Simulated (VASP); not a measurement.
# BeNi3 (I4/mmm) in VASP: single point with PBEsol

Aim: the single point of BeNi3 with PBEsol.

All numbers are computed with VASP 6.6.1; they aren't measurements. Logs are shortened: lines on timing, memory, paths and dates and some standing lists are left out, and cuts for length are marked.

**1. The cell of the first run**

The structure is tetragonal, space group I4/mmm (No. 139). The conventional cell has a = 3.461 Å, b = 3.461 Å, c = 6.704 Å, α = 90.00°, β = 90.00°, γ = 90.00°. Be (site symmetry 4/mmm) has 12 Ni at 2.41 to 2.45 Å within 3.2 Å. Within 3.2 Å of Ni (site symmetry -4m2) lie 4 Be at 2.41 Å and 8 Ni at 2.41 to 2.45 Å. Within 3.2 Å of Ni (site symmetry 4/mmm) lie 8 Ni at 2.41 Å and 4 Be at 2.45 Å.

**2. Single point, PBEsol, collinear spin, ferrimagnetic start**

INCAR

```
SYSTEM = BeNi3
  ALGO = Normal
  EDIFF = 1E-6
  ENCUT = 520
  GGA = PS
  ISIF = 2
  ISMEAR = -1
  ISPIN = 2
  LASPH = .TRUE.
  LCHARG = .TRUE.
  LELF = .TRUE.
  LMAXMIX = 4
  LORBIT = 11
  LREAL = .FALSE.
  LVHAR = .TRUE.
  LWAVE = .FALSE.
  MAGMOM = 0 1 -1 1
  NBANDS = 28
  NELM = 150
  PREC = Accurate
  SIGMA = 0.1
```

KPOINTS

```
k-points
0
G
  6 6 6
  0 0 0
```

POSCAR

```
BeNi3
1.0
   -1.7304190000      1.7304190000      3.3519150000
    1.7304190000     -1.7304190000      3.3519150000
    1.7304190000      1.7304190000     -3.3519150000
Be Ni
1 3
Direct
    0.0000000000      0.0000000000      0.0000000000
    0.7500000000      0.2500000000      0.5000000000
    0.2500000000      0.7500000000      0.5000000000
    0.5000000000      0.5000000000      0.0000000000
```

Potentials or basis: VASP PAW PBE potentials, release 64 (Be, Ni).

The run is started by

```sh
> cat potpaw_PBE.64/Be/POTCAR potpaw_PBE.64/Ni/POTCAR > POTCAR
> mpirun -np 1 vasp_std > vasp.out
```

OUTCAR:

```text
SYSTEM = BeNi3
   EDIFF = 1E-6
   ENCUT = 520
   GGA = PS
   ISIF = 2
   ISMEAR = -1
   ISPIN = 2
   LASPH = .TRUE.
   LORBIT = 11
   LREAL = .FALSE.
   NELM = 150
   PREC = Accurate

 ion  position               nearest neighbor table
   1  0.000  0.000  0.000-   2 2.41   3 2.41   2 2.41   3 2.41   2 2.41   3 2.41   2 2.41   3 2.41
                             4 2.45   4 2.45   4 2.45   4 2.45
   2  0.750  0.250  0.500-   4 2.41   1 2.41   1 2.41   4 2.41   1 2.41   4 2.41   4 2.41   1 2.41
                             3 2.45   3 2.45   3 2.45   3 2.45
   3  0.250  0.750  0.500-   1 2.41   4 2.41   1 2.41   4 2.41   1 2.41   4 2.41   1 2.41   4 2.41
                             2 2.45   2 2.45   2 2.45   2 2.45
   4  0.500  0.500  0.000-   3 2.41   2 2.41   2 2.41   3 2.41   2 2.41   3 2.41   3 2.41   2 2.41
                             1 2.45   1 2.45   1 2.45   1 2.45

  LATTYP: Found a body centered tetragonal cell.
 ALAT       =     3.4608380000
 C/A-ratio  =     1.9370539736

  Lattice vectors:

 A1 = (  -1.7304190000,   1.7304190000,   3.3519150000)
 A2 = (   1.7304190000,  -1.7304190000,   3.3519150000)
 A3 = (   1.7304190000,   1.7304190000,  -3.3519150000)

Analysis of symmetry for initial positions (statically):
=====================================================================
 Subroutine PRICEL returns:
 Original cell was already a primitive cell.

 Routine SETGRP: Setting up the symmetry group for a
 body centered tetragonal supercell.

 Subroutine GETGRP returns: Found 16 space group operations
 (whereof 16 operations were pure point group operations)
 out of a pool of 16 trial point group operations.

The static configuration has the point symmetry D_4h.

Analysis of symmetry for dynamics (positions and initial velocities):
=====================================================================
 Subroutine PRICEL returns:
 Original cell was already a primitive cell.

 Routine SETGRP: Setting up the symmetry group for a
 body centered tetragonal supercell.

 Subroutine GETGRP returns: Found 16 space group operations
 (whereof 16 operations were pure point group operations)
 out of a pool of 16 trial point group operations.

The dynamic configuration has the point symmetry D_4h.

Analysis of structural, dynamic, and magnetic symmetry:
=====================================================================
 Subroutine PRICEL returns:
 Original cell was already a primitive cell.

 Routine SETGRP: Setting up the symmetry group for a
 body centered tetragonal supercell.

[... 130 lines left out ...]
  Fermi-wavevector in a.u.,A,eV,Ry     =   1.517888  2.868392 31.347593  2.303983
  Thomas-Fermi vector in A             =   2.627083
   LORBIT       =     11    0 simple, 1 ext, 2 COOP (PROOUT), +10 PAW based schemes
   GGA     = PS    functional components
   LHFCALC =     F    Hartree Fock is set to
   AEXX    =    0.0000 exact exchange contribution
   IVDW    =     0    specifies the selected vdW correction
   LEPSILON=     F    determine dielectric tensor
   LRPA    =     F    only Hartree local field effects (RPA)
 spin polarized calculation
  energy-cutoff  :      520.00
  volume of cell :       40.15
 maximum number of plane-waves:      1099
   NGX = 15   NGY = 15   NGZ = 15

 number of electron      32.0000005 magnetization       0.7253206

 Free energy of the ion-electron system (eV)
  ---------------------------------------------------
  ext. energy  EPLUGINS =         0.00000000
  ---------------------------------------------------
  free energy    TOTEN  =       -23.16671792 eV

  energy without entropy =      -23.01254126  energy(sigma->0) =      -23.08962959

 E-fermi :   8.7647     XC(G=0): -12.9172

 val. band max:        8.7623215309   @ k =   0.3333   0.1667   0.0000
 cond. band min:       8.7691700828   @ k =  -0.1667   0.1667   0.1667
 fundamental gap:      0.0068485518
 Fermi energy:         8.7647194350

 spin component 1

 k-point     1 :       0.0000    0.0000    0.0000
  band No.  band energies     occupation
      1      -0.6810      1.00000
      2       4.6603      1.00000
      3       4.8260      1.00000
      4       5.1747      1.00000
      5       5.5500      1.00000
      6       5.5500      1.00000
[... 733 lines left out ...]
     27      23.5615      0.00000
     28      24.9227      0.00000

 [... further k-points ...]

 spin component 2

 k-point     1 :       0.0000    0.0000    0.0000
  band No.  band energies     occupation
      1      -0.6906      1.00000
      2       4.8067      1.00000
      3       4.9579      1.00000
      4       5.4316      1.00000
      5       5.7174      1.00000
      6       5.7174      1.00000
[... 733 lines left out ...]
     27      23.6022      0.00000
     28      24.9571      0.00000

 [... further k-points ...]
[... 5 lines left out ...]
  --------------------------------------------------------------------------------------
  -------------------------------------------------------------------------------------
  Total       -1.5227900     -1.5227900     -1.6149029      0.0000000      0.0000000      0.0000000
  in kB      -60.7708164    -60.7708164    -64.4468130      0.0000000      0.0000000      0.0000000
  external PRESSURE =     -61.9961486 kB  Pullay stress =       0.0000000 kB

 VOLUME and BASIS-vectors are now :
 -----------------------------------------------------------------------------
  energy-cutoff  :      520.00
  volume of cell :       40.15
      direct lattice vectors                 reciprocal lattice vectors
    -1.730419000  1.730419000  3.351915000     0.000000000  0.288947359  0.149168460
     1.730419000 -1.730419000  3.351915000     0.288947359  0.000000000  0.149168460
     1.730419000  1.730419000 -3.351915000     0.288947359  0.288947359  0.000000000

 POSITION                                       TOTAL-FORCE (eV/Angst)
 -----------------------------------------------------------------------------------
      0.00000      0.00000      0.00000        -0.000000      0.000000     -0.000000
     -0.00000      1.73042      1.67596        -0.000000     -0.000000     -0.000000
      1.73042     -0.00000      1.67596         0.000000     -0.000000      0.000000
      0.00000      0.00000      3.35191        -0.000000      0.000000     -0.000000
 -----------------------------------------------------------------------------------
    total drift:                                0.000000     -0.000000      0.000000

  FREE ENERGIE OF THE ION-ELECTRON SYSTEM (eV)
  ---------------------------------------------------
  free  energy   TOTEN  =       -23.1667179235 eV

  energy  without entropy=      -23.0125412579  energy(sigma->0) =      -23.08962959

 total charge

# of ion       s       p       d       tot
------------------------------------------
    1        0.404   0.583   0.000   0.986
    2        0.513   0.537   8.374   9.424
    3        0.513   0.537   8.374   9.424
    4        0.522   0.540   8.364   9.426
--------------------------------------------------
tot          1.951   2.197  25.112  29.260

 magnetization (x)

# of ion       s       p       d       tot
------------------------------------------
    1       -0.003  -0.011   0.000  -0.015
    2       -0.002  -0.007   0.241   0.232
    3       -0.002  -0.007   0.241   0.232
    4       -0.000  -0.009   0.299   0.289
--------------------------------------------------
tot         -0.008  -0.034   0.781   0.739
```

stdout:

```text
POSCAR found type information on POSCAR BeNi
 POSCAR found :  2 types and       4 ions
 scaLAPACK will be used
 -----------------------------------------------------------------------------
|                                                                             |
|                                                                             |
|     You enforced a specific xc type in the INCAR file but a different       |
|     I HOPE YOU KNOW WHAT YOU ARE DOING!                                     |
|                                                                             |
 -----------------------------------------------------------------------------

 LDA part: xc-table for (Slater+PW92), standard interpolation
 POSCAR, INCAR and KPOINTS ok, starting setup
 FFT: planning ... GRIDC
 FFT: planning ... GRID_SOFT
 FFT: planning ... GRID
 WAVECAR not read
 entering main loop
```

It took 76 s on 1 thread of Intel Xeon Platinum 8375C at 2.90GHz (Ice Lake), shared host; peak memory 0.22 GiB.

Results:

- Free energy: -23.1667 eV
- Pressure: -6.2 GPa
- Net moment: 0.73 μB per cell
- Site moments: Be -0.01; Ni +0.23, +0.29 μB
- Valence electrons inside the program's atomic spheres: Be 0.99; Ni 9.42, 9.43

Caveat: the k points lie up to 0.43 Å⁻¹ apart; the PAW data sets were made with another functional, which shifts forces and pressure a little.
